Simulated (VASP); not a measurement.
# HgTe (F-43m) in VASP: further runs

The runs below take HgTe through single point, relaxation of cell and atoms, with PBEsol.

Everything below comes from runs of VASP 6.6.1. Logs are shortened: lines on timing, memory, paths and dates and some standing lists are left out, and cuts for length are marked.

## (1) The cell of the first run

It takes space group F-43m (No. 216, cubic). The conventional cell has a = 6.429 Å, b = 6.429 Å, c = 6.429 Å, α = 90.00°, β = 90.00°, γ = 90.00°. Hg (site symmetry -43m) has 4 Te at 2.78 Å within 3.7 Å. Te (site symmetry -43m) has 4 Hg at 2.78 Å within 3.7 Å.

## (2) Single point, PBEsol

INCAR

```
SYSTEM = HgTe
PREC     = Accurate       ! precision mode
ENCUT    = 520            ! plane-wave cutoff, eV
EDIFF    = 1E-6           ! SCF threshold, eV
ISMEAR   = 0              ! smearing method
SIGMA    = 0.1            ! smearing width, eV
LREAL    = .FALSE.        ! projectors in reciprocal space
LASPH    = .TRUE.         ! aspherical terms in the spheres
NELM     = 80             ! most SCF steps
ALGO     = Normal         ! electronic algorithm
ISIF     = 2              ! what is computed and relaxed
LWAVE    = .FALSE.        ! write WAVECAR
LCHARG   = .FALSE.        ! write CHGCAR
GGA      = PS             ! functional
NBANDS   = 16             ! bands
```

KPOINTS

```
Automatic mesh
0
G
  6 6 6
  0 0 0
```

POSCAR

```
HgTe
1.0
   -3.2145000000      0.0000000000      3.2145000000
    0.0000000000      3.2145000000      3.2145000000
   -3.2145000000      3.2145000000      0.0000000000
Hg Te
1 1
Direct
    0.0000000000      0.0000000000      0.0000000000
    0.2500000000      0.2500000000      0.2500000000
```

Potentials or basis: VASP PAW PBE potentials, release 64 (Hg, Te).

Started as:

```console
> cat potpaw_PBE.64/Hg/POTCAR potpaw_PBE.64/Te/POTCAR > POTCAR
> mpirun -np 1 vasp_std > vasp.out
```

OUTCAR:

```text
SYSTEM = HgTe
   PREC = Accurate
   ENCUT = 520
   EDIFF = 1E-6
   ISMEAR = 0
   LREAL = .FALSE.
   LASPH = .TRUE.
   NELM = 80
   ISIF = 2
   GGA = PS

 ion  position               nearest neighbor table
   1  0.000  0.000  0.000-   2 2.78   2 2.78   2 2.78   2 2.78
   2  0.250  0.250  0.250-   1 2.78   1 2.78   1 2.78   1 2.78

  LATTYP: Found a face centered cubic cell.
 ALAT       =     6.4290000000

  Lattice vectors:

 A1 = (  -3.2145000000,   0.0000000000,   3.2145000000)
 A2 = (   0.0000000000,   3.2145000000,   3.2145000000)
 A3 = (  -3.2145000000,   3.2145000000,   0.0000000000)

Analysis of symmetry for initial positions (statically):
=====================================================================
 Subroutine PRICEL returns:
 Original cell was already a primitive cell.

 Routine SETGRP: Setting up the symmetry group for a
 face centered cubic supercell.

 Subroutine GETGRP returns: Found 24 space group operations
 (whereof 24 operations were pure point group operations)
 out of a pool of 48 trial point group operations.

The static configuration has the point symmetry T_d .

Analysis of symmetry for dynamics (positions and initial velocities):
=====================================================================
 Subroutine PRICEL returns:
 Original cell was already a primitive cell.

 Routine SETGRP: Setting up the symmetry group for a
 face centered cubic supercell.

 Subroutine GETGRP returns: Found 24 space group operations
 (whereof 24 operations were pure point group operations)
 out of a pool of 48 trial point group operations.

The dynamic configuration has the point symmetry T_d .

 Subroutine INISYM returns: Found 24 space group operations
 (whereof 24 operations are pure point group operations),
 and found     1 'primitive' translations

----------------------------------------------------------------------------------------

                                     Primitive cell

  volume of cell :      66.4309

  direct lattice vectors                    reciprocal lattice vectors
    -3.214500000  0.000000000  3.214500000    -0.155545186 -0.155545186  0.155545186
     0.000000000  3.214500000  3.214500000     0.155545186  0.155545186  0.155545186
    -3.214500000  3.214500000  0.000000000    -0.155545186  0.155545186 -0.155545186

  length of vectors
     4.545989496  4.545989496  4.545989496     0.269412165  0.269412165  0.269412165

  position of ions in fractional coordinates (direct lattice)
     0.000000000  0.000000000  0.000000000
     0.250000000  0.250000000  0.250000000

  ion indices of the primitive-cell ions
   primitive index   ion index
                 1           1
                 2           2

----------------------------------------------------------------------------------------

 KPOINTS: Automatic mesh

Automatic generation of k-mesh.
 Grid dimensions read from file:
 generate k-points for:    6    6    6

 Generating k-lattice:

  Cartesian coordinates                     Fractional coordinates (reciprocal lattice)
    -0.025924198 -0.025924198  0.025924198     0.166666667  0.000000000  0.000000000
     0.025924198  0.025924198  0.025924198     0.000000000  0.166666667  0.000000000
    -0.025924198  0.025924198 -0.025924198     0.000000000  0.000000000  0.166666667

  Length of vectors
     0.044902027  0.044902027  0.044902027

  Shift w.r.t. Gamma in fractional coordinates (k-lattice)
     0.000000000  0.000000000  0.000000000

 Subroutine IBZKPT returns following result:
 ===========================================

 Found     16 irreducible k-points:

 Following reciprocal coordinates:
            Coordinates               Weight
  0.000000  0.000000  0.000000      1.000000
  0.166667  0.000000  0.000000      8.000000
  0.333333  0.000000  0.000000      8.000000
  0.500000  0.000000  0.000000      4.000000
  0.166667  0.166667  0.000000      6.000000
  0.333333  0.166667  0.000000     24.000000
[... 8 lines left out ...]
 -0.333333  0.333333  0.166667     24.000000
 -0.333333  0.500000  0.166667     12.000000
   k-points           NKPTS =     16   k-points in BZ     NKDIM =     16   number of bands    NBANDS=     16
   number of dos      NEDOS =    301   number of ions     NIONS =      2
   total plane-waves  NPLWV =  46656
   dimension x,y,z NGX =    36 NGY =   36 NGZ =   36
   dimension x,y,z NGXF=    72 NGYF=   72 NGZF=   72
   ions per type =               1   1
   NGX,Y,Z   is equivalent  to a cutoff of  13.17, 13.17, 13.17 a.u.
   NGXF,Y,Z  is equivalent  to a cutoff of  26.33, 26.33, 26.33 a.u.
 SYSTEM =  HgTe
   PREC   = accura    normal or accurate (medium, high low for compatibility)
   ISTART =      0    job   : 0-new  1-cont  2-samecut
   ICHARG =      2    charge: 1-file 2-atom 10-const
   ISPIN  =      1    spin polarized calculation?
   LNONCOLLINEAR =      F non collinear calculations
   LSORBIT =      F    spin-orbit coupling
   LASPH  =      T    aspherical Exc in radial PAW
   ENCUT  =  520.0 eV  38.22 Ry    6.18 a.u.   8.45  8.45  8.45*2*pi/ulx,y,z
   NELM   =     80;   NELMIN=  2; NELMDL= -5     # of ELM steps
   EDIFF  = 0.1E-05   stopping-criterion for ELM
   LREAL  =      F    real-space projection
   EDIFFG = 0.1E-04   stopping-criterion for IOM
   NSW    =      0    number of steps for IOM
   IBRION =     -1    ionic relax: 0-MD 1-quasi-New 2-CG
   NFREE  =      0    steps in history (QN), initial steepest desc. (CG)
   ISIF   =      2    stress and relaxation
   ISYM   =      2    0-nonsym 1-usesym 2-fastsym
   POTIM  = 0.5000    time-step for ionic-motion
   TEBEG  =    0.0;   TEEND  =   0.0 temperature during run
   PSTRESS=    0.0 pullay stress
   NELECT =      18.0000    total number of electrons
   NUPDOWN=      -1.0000    fix difference up-down
   EMIN   =  10.00;   EMAX   =-10.00  energy-range for DOS
   EFERMI =   0.00;   METHOD = LEGACY
   ISMEAR =     0;   SIGMA  =   0.10  broadening in eV -4-tet -1-fermi 0-gaus
   EFERMI_NEDOS =   21; number of points for ismear=-14 and -15
   IALGO  =     38    algorithm
   IMIX   =      4    mixing-type and parameters
     AMIX     =   0.40;   BMIX     =  1.00
     AMIX_MAG =   1.60;   BMIX_MAG =  1.00
  volume/ion in A,a.u.               =      33.22       224.15
  Fermi-wavevector in a.u.,A,eV,Ry     =   1.059357  2.001894 15.268958  1.122237
  Thomas-Fermi vector in A             =   2.194699
   LORBIT       =      0    0 simple, 1 ext, 2 COOP (PROOUT), +10 PAW based schemes
   GGA     = PS    functional components
   LHFCALC =     F    Hartree Fock is set to
   AEXX    =    0.0000 exact exchange contribution
   IVDW    =     0    specifies the selected vdW correction
   LEPSILON=     F    determine dielectric tensor
   LRPA    =     F    only Hartree local field effects (RPA)
 non-spin polarized calculation
 Gauss-broadening in eV      SIGMA  =   0.10
  energy-cutoff  :      520.00
  volume of cell :       66.43
 maximum number of plane-waves:      1820
 NGX is ok and might be reduce to    36
   NGX = 17   NGY = 17   NGZ = 17

 number of electron      18.0000000 magnetization

 Free energy of the ion-electron system (eV)
  ---------------------------------------------------
  ext. energy  EPLUGINS =         0.00000000
  ---------------------------------------------------
  free energy    TOTEN  =        -4.34802931 eV

  energy without entropy =       -4.34731508  energy(sigma->0) =       -4.34767219

 E-fermi :   3.1634     XC(G=0):  -9.0096

 val. band max:        3.1329056437   @ k =   0.0000   0.0000   0.0000
 cond. band min:       3.7656791046   @ k =   0.5000   0.0000   0.0000
 fundamental gap:      0.6327734609
 Fermi energy:         3.1633637610

 k-point     1 :       0.0000    0.0000    0.0000
  band No.  band energies     occupation
      1      -9.0103      2.00000
      2      -4.3160      2.00000
      3      -4.3160      2.00000
      4      -4.3160      2.00000
      5      -3.7609      2.00000
      6      -3.7609      2.00000
[... 8 lines left out ...]
     15      12.6919      0.00000
     16      12.6919      0.00000

 k-point     2 :       0.1667    0.0000    0.0000
  band No.  band energies     occupation
      1      -8.8715      2.00000
      2      -4.2783      2.00000
      3      -4.2783      2.00000
      4      -4.2629      2.00000
      5      -3.7642      2.00000
      6      -3.7642      2.00000
[... 8 lines left out ...]
     15      11.6301      0.00000
     16      11.6301      0.00000

 k-point     3 :       0.3333    0.0000    0.0000
  band No.  band energies     occupation
      1      -8.5723      2.00000
      2      -4.2130      2.00000
      3      -4.2130      2.00000
      4      -3.9721      2.00000
      5      -3.7547      2.00000
      6      -3.7547      2.00000
[... 8 lines left out ...]
     15      11.9556      0.00000
     16      11.9556      0.00000

 k-point     4 :       0.5000    0.0000    0.0000
  band No.  band energies     occupation
      1      -8.4110      2.00000
      2      -4.1878      2.00000
      3      -4.1878      2.00000
      4      -3.7391      2.00000
      5      -3.7391      2.00000
      6      -3.4491      2.00000
[... 8 lines left out ...]
     15      13.1488      0.00000
     16      13.1488      0.00000

 k-point     5 :       0.1667    0.1667    0.0000
  band No.  band energies     occupation
      1      -8.8246      2.00000
      2      -4.2984      2.00000
      3      -4.2398      2.00000
      4      -4.2398      2.00000
      5      -3.7865      2.00000
      6      -3.7446      2.00000
[... 8 lines left out ...]
     15      11.5092      0.00000
     16      12.8263      0.00000

 k-point     6 :       0.3333    0.1667    0.0000
  band No.  band energies     occupation
      1      -8.5757      2.00000
      2      -4.2252      2.00000
      3      -4.1635      2.00000
      4      -4.0888      2.00000
      5      -3.7714      2.00000
      6      -3.7316      2.00000
[... 8 lines left out ...]
     15      12.4122      0.00000
     16      12.8138      0.00000

 k-point     7 :       0.5000    0.1667    0.0000
  band No.  band energies     occupation
      1      -8.3615      2.00000
      2      -4.1725      2.00000
      3      -4.1311      2.00000
      4      -3.8214      2.00000
      5      -3.7339      2.00000
      6      -3.4906      2.00000
[... 8 lines left out ...]
     15      12.7050      0.00000
     16      13.2815      0.00000

 k-point     8 :      -0.3333    0.1667    0.0000
  band No.  band energies     occupation
      1      -8.4159      2.00000
      2      -4.1682      2.00000
      3      -4.1609      2.00000
      4      -3.8186      2.00000
      5      -3.7697      2.00000
      6      -3.6534      2.00000
[... 8 lines left out ...]
     15      11.8894      0.00000
     16      13.1789      0.00000

 k-point     9 :      -0.1667    0.1667    0.0000
  band No.  band energies     occupation
      1      -8.6768      2.00000
      2      -4.2343      2.00000
      3      -4.2141      2.00000
      4      -4.1497      2.00000
      5      -3.7840      2.00000
      6      -3.7394      2.00000
[... 8 lines left out ...]
     15      11.9707      0.00000
     16      12.2127      0.00000

 k-point    10 :       0.3333    0.3333    0.0000
  band No.  band energies     occupation
      1      -8.4202      2.00000
      2      -4.1940      2.00000
      3      -4.0628      2.00000
      4      -4.0628      2.00000
      5      -3.7236      2.00000
      6      -3.7118      2.00000
[... 8 lines left out ...]
     15      13.1752      0.00000
     16      14.6887      0.00000

 k-point    11 :       0.5000    0.3333    0.0000
  band No.  band energies     occupation
      1      -8.2562      2.00000
      2      -4.1363      2.00000
      3      -4.0146      2.00000
      4      -3.9525      2.00000
      5      -3.7143      2.00000
      6      -3.4214      2.00000
[... 8 lines left out ...]
     15      13.5415      0.00000
     16      14.4847      0.00000

 k-point    12 :      -0.3333    0.3333    0.0000
  band No.  band energies     occupation
      1      -8.2557      2.00000
      2      -4.1327      2.00000
      3      -4.0600      2.00000
      4      -3.8261      2.00000
      5      -3.7532      2.00000
      6      -3.3174      2.00000
[... 8 lines left out ...]
     15      12.1358      0.00000
     16      14.8469      0.00000

 k-point    13 :       0.5000    0.5000    0.0000
  band No.  band energies     occupation
      1      -8.2002      2.00000
      2      -4.1487      2.00000
      3      -3.9581      2.00000
      4      -3.9581      2.00000
      5      -3.6953      2.00000
      6      -3.2937      2.00000
[... 8 lines left out ...]
     15      13.4194      0.00000
     16      14.5672      0.00000

 k-point    14 :       0.5000    0.3333    0.1667
  band No.  band energies     occupation
      1      -8.3650      2.00000
      2      -4.1430      2.00000
      3      -4.1106      2.00000
      4      -3.9318      2.00000
      5      -3.7367      2.00000
      6      -3.6212      2.00000
[... 8 lines left out ...]
     15      13.3405      0.00000
     16      14.1424      0.00000

 k-point    15 :      -0.3333    0.3333    0.1667
  band No.  band energies     occupation
      1      -8.2557      2.00000
      2      -4.1167      2.00000
      3      -4.0762      2.00000
      4      -3.8152      2.00000
      5      -3.7745      2.00000
      6      -3.2894      2.00000
[... 8 lines left out ...]
     15      13.4180      0.00000
     16      14.1520      0.00000

 k-point    16 :      -0.3333    0.5000    0.1667
  band No.  band energies     occupation
      1      -8.2013      2.00000
      2      -4.1002      2.00000
      3      -4.0172      2.00000
      4      -3.8912      2.00000
      5      -3.7443      2.00000
      6      -3.1579      2.00000
[... 8 lines left out ...]
     15      14.0321      0.00000
     16      14.3086      0.00000

------------------------ aborting loop because EDIFF is reached ----------------------------------------

  FORCE on cell =-STRESS in cart. coord.  units (eV):
  Direction    XX          YY          ZZ          XY          YZ          ZX
  --------------------------------------------------------------------------------------
  -------------------------------------------------------------------------------------
  Total        0.8014797      0.8014797      0.8014797      0.0000000     -0.0000000     -0.0000000
  in kB       19.3300424     19.3300424     19.3300424      0.0000000     -0.0000000     -0.0000000
  external PRESSURE =      19.3300424 kB  Pullay stress =       0.0000000 kB

 VOLUME and BASIS-vectors are now :
 -----------------------------------------------------------------------------
  energy-cutoff  :      520.00
  volume of cell :       66.43
      direct lattice vectors                 reciprocal lattice vectors
    -3.214500000  0.000000000  3.214500000    -0.155545186 -0.155545186  0.155545186
     0.000000000  3.214500000  3.214500000     0.155545186  0.155545186  0.155545186
    -3.214500000  3.214500000  0.000000000    -0.155545186  0.155545186 -0.155545186

 POSITION                                       TOTAL-FORCE (eV/Angst)
 -----------------------------------------------------------------------------------
      0.00000      0.00000      0.00000         0.000000     -0.000000      0.000000
     -1.60725      1.60725      1.60725        -0.000000      0.000000     -0.000000
 -----------------------------------------------------------------------------------
    total drift:                                0.000000     -0.000000     -0.000000

  FREE ENERGIE OF THE ION-ELECTRON SYSTEM (eV)
  ---------------------------------------------------
  free  energy   TOTEN  =        -4.3480293077 eV

  energy  without entropy=       -4.3473150792  energy(sigma->0) =       -4.34767219
```

Wall time 8 s (1 thread of Intel Xeon 6975P-C (Granite Rapids), shared host); peak memory 0.2 GiB.

What came out:

```yaml
Free_energy: -4.3480 eV
Pressure: 1.9 GPa
Band_gap_on_the_k_mesh: zero (filled and empty bands touch)
```

Levels at points of the mesh, in eV from the Fermi level:
| k point | band 6 | band 7 | band 8 | band 9 | band 10 | band 11 | band 12 | band 13 |
| --- | --- | --- | --- | --- | --- | --- | --- | --- |
| (0.00, 0.00, 0.00) | -6.92 | -0.80 | -0.03 | -0.03 | -0.03 | 4.12 | 4.12 | 4.12 |
| (0.50, 0.00, 0.00) | -6.61 | -5.68 | -1.06 | -1.06 | 0.60 | 4.93 | 4.93 | 6.68 |
| (0.50, 0.50, 0.00) | -6.46 | -5.59 | -2.40 | -2.40 | 1.80 | 2.30 | 8.13 | 8.85 |

Caveat: semilocal functionals underestimate gaps, so a narrow gap can read as zero; the PAW data sets were made with another functional, which shifts forces and pressure a little; spin-orbit coupling is left out, which moves the levels of the heavy elements.

(Continued in part 2 of 2.)
